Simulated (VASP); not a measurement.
# CaSnF6 (R-3) in VASP: single point with PBE

Aim: the single point of CaSnF6 with PBE.

Program: VASP 6.6.1. These are calculated values, not measurements. Logs are shortened: lines on timing, memory, paths and dates and some standing lists are left out, and cuts for length are marked.

### 1 Starting point

It takes space group R-3 (No. 148, trigonal). Conventional cell: a = 5.798 Å, b = 5.798 Å, c = 14.649 Å, α = 90.00°, β = 90.00°, γ = 120.00°. Around Ca (site symmetry -3) lie 6 F at 2.25 Å. Sn (site symmetry -3) has 6 F at 1.97 Å as nearest neighbours. Around F (site symmetry 1) lie 1 Sn at 1.97 Å and 1 Ca at 2.25 Å.

The cell comes from a database or a generator and needn't be the stable form of this composition.

### 2 Single point, PBE

Input file INCAR:

```
SYSTEM = CaSnF6
PREC = Accurate ; ENCUT = 520
EDIFF = 1E-6 ; ISMEAR = 0
SIGMA = 0.1 ; LREAL = .False.
LASPH = .True. ; NELM = 100
ALGO = Fast ; ISIF = 2
LWAVE = .False. ; LCHARG = .False.
GGA = PE ; NBANDS = 43
```

Input file KPOINTS:

```
regular mesh
0
Gamma
  6 6 6
  0 0 0
```

Input file POSCAR:

```
CaSnF6
1.0
    2.8991121398      1.6738031744      4.8830704254
   -2.8991121398      1.6738031744      4.8830704254
    0.0000000000     -3.3476063487      4.8830704254
Ca Sn F
1 1 6
Direct
    0.0000000000      0.0000000000      0.0000000000
    0.5000000000      0.5000000000      0.5000000000
    0.1953712200      0.7323304200      0.3386918500
    0.7323304200      0.3386918500      0.1953712200
    0.6613081500      0.8046287800      0.2676695800
    0.2676695800      0.6613081500      0.8046287800
    0.8046287800      0.2676695800      0.6613081500
    0.3386918500      0.1953712200      0.7323304200
```

Potentials or basis: VASP PAW PBE potentials, release 64 (Ca_sv, Sn_d, F).

The run is started by

```sh
> cat potpaw_PBE.64/Ca_sv/POTCAR potpaw_PBE.64/Sn_d/POTCAR potpaw_PBE.64/F/POTCAR > POTCAR
> mpirun -np 1 vasp_std > vasp.out
```

OUTCAR:

```text
SYSTEM = CaSnF6
   PREC = Accurate
   ENCUT = 520
   EDIFF = 1E-6
   ISMEAR = 0
   LREAL = .False.
   LASPH = .True.
   NELM = 100
   ISIF = 2
   GGA = PE

 ion  position               nearest neighbor table
   1  0.000  0.000  0.000-   4 2.25   6 2.25   3 2.25   7 2.25   5 2.25   8 2.25
   2  0.500  0.500  0.500-   3 1.97   7 1.97   6 1.97   4 1.97   5 1.97   8 1.97
   3  0.195  0.732  0.339-   2 1.97   1 2.25
   4  0.732  0.339  0.195-   2 1.97   1 2.25
   5  0.661  0.805  0.268-   2 1.97   1 2.25
   6  0.268  0.661  0.805-   2 1.97   1 2.25
   7  0.805  0.268  0.661-   2 1.97   1 2.25
   8  0.339  0.195  0.732-   2 1.97   1 2.25

  LATTYP: Found a trigonal (rhomboedric) cell.
 ALAT       =     5.9203754142
 COS(alpha) =     0.5204194827

  Lattice vectors:

 A1 = (   2.8991121398,   1.6738031744,   4.8830704254)
 A2 = (  -2.8991121398,   1.6738031744,   4.8830704254)
 A3 = (   0.0000000000,  -3.3476063487,   4.8830704254)

Analysis of symmetry for initial positions (statically):
=====================================================================
 Subroutine PRICEL returns:
 Original cell was already a primitive cell.

 Routine SETGRP: Setting up the symmetry group for a
 trigonal (rhombohedral) supercell.

 Subroutine GETGRP returns: Found  6 space group operations
 (whereof  6 operations were pure point group operations)
 out of a pool of 12 trial point group operations.

The static configuration has the point symmetry S_6 .

Analysis of symmetry for dynamics (positions and initial velocities):
=====================================================================
 Subroutine PRICEL returns:
 Original cell was already a primitive cell.

 Routine SETGRP: Setting up the symmetry group for a
 trigonal (rhombohedral) supercell.

 Subroutine GETGRP returns: Found  6 space group operations
 (whereof  6 operations were pure point group operations)
 out of a pool of 12 trial point group operations.

The dynamic configuration has the point symmetry S_6 .

 Subroutine INISYM returns: Found  6 space group operations
 (whereof  6 operations are pure point group operations),
 and found     1 'primitive' translations

----------------------------------------------------------------------------------------

                                     Primitive cell

  volume of cell :     142.1719

  direct lattice vectors                    reciprocal lattice vectors
     2.899112140  1.673803174  4.883070425     0.172466595  0.099573635  0.068263061
    -2.899112140  1.673803174  4.883070425    -0.172466595  0.099573635  0.068263061
     0.000000000 -3.347606349  4.883070425     0.000000000 -0.199147270  0.068263061

  length of vectors
     5.920375414  5.920375414  5.920375414     0.210521925  0.210521925  0.210521925

  position of ions in fractional coordinates (direct lattice)
     0.000000000  0.000000000  0.000000000
     0.500000000  0.500000000  0.500000000
     0.195371220  0.732330420  0.338691850
     0.732330420  0.338691850  0.195371220
     0.661308150  0.804628780  0.267669580
     0.267669580  0.661308150  0.804628780
     0.804628780  0.267669580  0.661308150
     0.338691850  0.195371220  0.732330420

  ion indices of the primitive-cell ions
   primitive index   ion index
                 1           1
                 2           2
                 3           3
                 4           4
                 5           5
                 6           6
                 7           7
                 8           8

----------------------------------------------------------------------------------------

 KPOINTS: regular mesh

Automatic generation of k-mesh.
 Grid dimensions read from file:
 generate k-points for:    6    6    6

 Generating k-lattice:

  Cartesian coordinates                     Fractional coordinates (reciprocal lattice)
     0.028744433  0.016595606  0.011377177     0.166666667  0.000000000  0.000000000
    -0.028744433  0.016595606  0.011377177     0.000000000  0.166666667  0.000000000
     0.000000000 -0.033191212  0.011377177    -0.000000000 -0.000000000  0.166666667

  Length of vectors
     0.035086987  0.035086987  0.035086987

  Shift w.r.t. Gamma in fractional coordinates (k-lattice)
     0.000000000  0.000000000  0.000000000

 Subroutine IBZKPT returns following result:
 ===========================================

 Found     40 irreducible k-points:

 Following reciprocal coordinates:
            Coordinates               Weight
  0.000000  0.000000  0.000000      1.000000
  0.166667 -0.000000  0.000000      6.000000
  0.333333  0.000000  0.000000      6.000000
  0.500000 -0.000000  0.000000      3.000000
  0.166667  0.166667  0.000000      6.000000
  0.333333  0.166667  0.000000      6.000000
[... 16 lines left out ...]
  0.333333  0.333333  0.166667      6.000000
  0.500000  0.333333  0.166667      6.000000
 [... further k-points ...]
   k-points           NKPTS =     40   k-points in BZ     NKDIM =     40   number of bands    NBANDS=     43
   number of dos      NEDOS =    301   number of ions     NIONS =      8
   total plane-waves  NPLWV = 110592
   dimension x,y,z NGX =    48 NGY =   48 NGZ =   48
   dimension x,y,z NGXF=    96 NGYF=   96 NGZF=   96
   ions per type =               1   1   6
   NGX,Y,Z   is equivalent  to a cutoff of  13.48, 13.48, 13.48 a.u.
   NGXF,Y,Z  is equivalent  to a cutoff of  26.96, 26.96, 26.96 a.u.
 SYSTEM =  CaSnF6
   PREC   = accura    normal or accurate (medium, high low for compatibility)
   ISTART =      0    job   : 0-new  1-cont  2-samecut
   ICHARG =      2    charge: 1-file 2-atom 10-const
   ISPIN  =      1    spin polarized calculation?
   LNONCOLLINEAR =      F non collinear calculations
   LSORBIT =      F    spin-orbit coupling
   LASPH  =      T    aspherical Exc in radial PAW
   ENCUT  =  520.0 eV  38.22 Ry    6.18 a.u.  11.01 11.01 11.01*2*pi/ulx,y,z
   NELM   =    100;   NELMIN=  2; NELMDL= -5     # of ELM steps
   EDIFF  = 0.1E-05   stopping-criterion for ELM
   LREAL  =      F    real-space projection
   EDIFFG = 0.1E-04   stopping-criterion for IOM
   NSW    =      0    number of steps for IOM
   IBRION =     -1    ionic relax: 0-MD 1-quasi-New 2-CG
   NFREE  =      0    steps in history (QN), initial steepest desc. (CG)
   ISIF   =      2    stress and relaxation
   ISYM   =      2    0-nonsym 1-usesym 2-fastsym
   POTIM  = 0.5000    time-step for ionic-motion
   TEBEG  =    0.0;   TEEND  =   0.0 temperature during run
   PSTRESS=    0.0 pullay stress
   NELECT =      66.0000    total number of electrons
   NUPDOWN=      -1.0000    fix difference up-down
   EMIN   =  10.00;   EMAX   =-10.00  energy-range for DOS
   EFERMI =   0.00;   METHOD = LEGACY
   ISMEAR =     0;   SIGMA  =   0.10  broadening in eV -4-tet -1-fermi 0-gaus
   EFERMI_NEDOS =   21; number of points for ismear=-14 and -15
   IALGO  =     68    algorithm
   IMIX   =      4    mixing-type and parameters
     AMIX     =   0.40;   BMIX     =  1.00
     AMIX_MAG =   1.60;   BMIX_MAG =  1.00
  volume/ion in A,a.u.               =      17.77       119.93
  Fermi-wavevector in a.u.,A,eV,Ry     =   1.267608  2.395432 21.862246  1.606830
  Thomas-Fermi vector in A             =   2.400747
   LORBIT       =      0    0 simple, 1 ext, 2 COOP (PROOUT), +10 PAW based schemes
   GGA     = PE    functional components
   LHFCALC =     F    Hartree Fock is set to
   AEXX    =    0.0000 exact exchange contribution
   IVDW    =     0    specifies the selected vdW correction
   LEPSILON=     F    determine dielectric tensor
   LRPA    =     F    only Hartree local field effects (RPA)
 non-spin polarized calculation
 RMM-DIIS sequential band-by-band and
 Gauss-broadening in eV      SIGMA  =   0.10
  energy-cutoff  :      520.00
  volume of cell :      142.17
 maximum number of plane-waves:      3870
 NGX is ok and might be reduce to    48
   NGX = 23   NGY = 23   NGZ = 23

 number of electron      65.9999993 magnetization

 Free energy of the ion-electron system (eV)
  ---------------------------------------------------
  ext. energy  EPLUGINS =         0.00000000
  ---------------------------------------------------
  free energy    TOTEN  =       -41.09991692 eV

  energy without entropy =      -41.09991692  energy(sigma->0) =      -41.09991692

 E-fermi :  -2.6702     XC(G=0):  -7.9785

 val. band max:       -3.1091623290   @ k =   0.0000   0.0000   0.0000
 cond. band min:       2.6280276321   @ k =   0.0000   0.0000   0.0000
 fundamental gap:      5.7371899610
 Fermi energy:        -2.6702370623

 k-point     1 :       0.0000    0.0000    0.0000
  band No.  band energies     occupation
      1     -38.7517      2.00000
      2     -23.7563      2.00000
      3     -23.7563      2.00000
      4     -23.4233      2.00000
      5     -23.0556      2.00000
      6     -23.0500      2.00000
[... 35 lines left out ...]
     42       8.8721      0.00000
     43       9.1139      0.00000

 k-point     2 :       0.1667   -0.0000    0.0000
  band No.  band energies     occupation
      1     -38.7517      2.00000
      2     -23.7805      2.00000
      3     -23.7787      2.00000
      4     -23.4520      2.00000
      5     -23.0149      2.00000
      6     -23.0099      2.00000
[... 35 lines left out ...]
     42       9.1406      0.00000
     43       9.2634      0.00000

 k-point     3 :       0.3333    0.0000    0.0000
  band No.  band energies     occupation
      1     -38.7516      2.00000
      2     -23.8226      2.00000
      3     -23.8179      2.00000
      4     -23.4985      2.00000
      5     -22.9517      2.00000
      6     -22.9268      2.00000
[... 35 lines left out ...]
     42       9.5249      0.00000
     43       9.5952      0.00000

 k-point     4 :       0.5000   -0.0000    0.0000
  band No.  band energies     occupation
      1     -38.7516      2.00000
      2     -23.8414      2.00000
      3     -23.8355      2.00000
      4     -23.5182      2.00000
      5     -22.9235      2.00000
      6     -22.8862      2.00000
[... 863 lines left out ...]
     42       9.1416      0.00000
     43       9.5767      0.00000

 k-point    23 :       0.3333    0.3333    0.1667
  band No.  band energies     occupation
      1     -38.7516      2.00000
      2     -23.8234      2.00000
      3     -23.7775      2.00000
      4     -23.4668      2.00000
      5     -23.0184      2.00000
      6     -23.0102      2.00000
[... 35 lines left out ...]
     42       9.1257      0.00000
     43       9.7094      0.00000

 k-point    24 :       0.5000    0.3333    0.1667
  band No.  band energies     occupation
      1     -38.7516      2.00000
      2     -23.8218      2.00000
      3     -23.7822      2.00000
      4     -23.4549      2.00000
      5     -23.0629      2.00000
      6     -22.9491      2.00000
[... 35 lines left out ...]
     42       9.0244      0.00000
     43       9.9225      0.00000

 [... further k-points ...]
[... 5 lines left out ...]
  --------------------------------------------------------------------------------------
  -------------------------------------------------------------------------------------
  Total        2.6568258      2.6568258      2.6837734     -0.0000000      0.0000000      0.0000000
  in kB       29.9405672     29.9405672     30.2442481     -0.0000000      0.0000000      0.0000000
  external PRESSURE =      30.0417942 kB  Pullay stress =       0.0000000 kB

 VOLUME and BASIS-vectors are now :
 -----------------------------------------------------------------------------
  energy-cutoff  :      520.00
  volume of cell :      142.17
      direct lattice vectors                 reciprocal lattice vectors
     2.899112140  1.673803174  4.883070425     0.172466595  0.099573635  0.068263061
    -2.899112140  1.673803174  4.883070425    -0.172466595  0.099573635  0.068263061
     0.000000000 -3.347606349  4.883070425     0.000000000 -0.199147270  0.068263061

 POSITION                                       TOTAL-FORCE (eV/Angst)
 -----------------------------------------------------------------------------------
      0.00000      0.00000      0.00000         0.000000     -0.000000     -0.000000
      0.00000      0.00000      7.32461         0.000000      0.000000     -0.000000
     -1.55670      0.41898      6.18389        -0.325125      0.045901     -0.222926
      1.14120      1.13865      6.18389         0.202314      0.258616     -0.222926
     -0.41550      1.55764      8.46532        -0.122811      0.304517      0.222926
     -1.14120     -1.13865      8.46532        -0.202314     -0.258616      0.222926
      1.55670     -0.41898      8.46532         0.325125     -0.045901      0.222926
      0.41550     -1.55764      6.18389         0.122811     -0.304517     -0.222926
 -----------------------------------------------------------------------------------
    total drift:                                0.000000      0.000000     -0.000000

  FREE ENERGIE OF THE ION-ELECTRON SYSTEM (eV)
  ---------------------------------------------------
  free  energy   TOTEN  =       -41.0999169241 eV

  energy  without entropy=      -41.0999169241  energy(sigma->0) =      -41.09991692
```

Run time: 17 min. Hardware: 1 thread of Intel Xeon Platinum 8488C (Sapphire Rapids), shared host; peak memory 0.46 GiB.

What came out:

* Free energy: -41.0999 eV
* Pressure: 3.0 GPa
* Largest force: 0.397 eV/Å
* Band gap on the k mesh: 5.74 eV, direct

Forces on the atoms (eV/Å):
```
Ca   0.000  0.000  0.000
Sn   0.000  0.000  0.000
F   -0.325  0.046 -0.223
F    0.202  0.259 -0.223
F   -0.123  0.305  0.223
F   -0.202 -0.259  0.223
F    0.325 -0.046  0.223
F    0.123 -0.305 -0.223
```

Caveat: spin-orbit coupling is left out, which moves the levels of the heavy elements. Expect the measured gap to be larger: semilocal functionals such as PBE lack the derivative discontinuity.
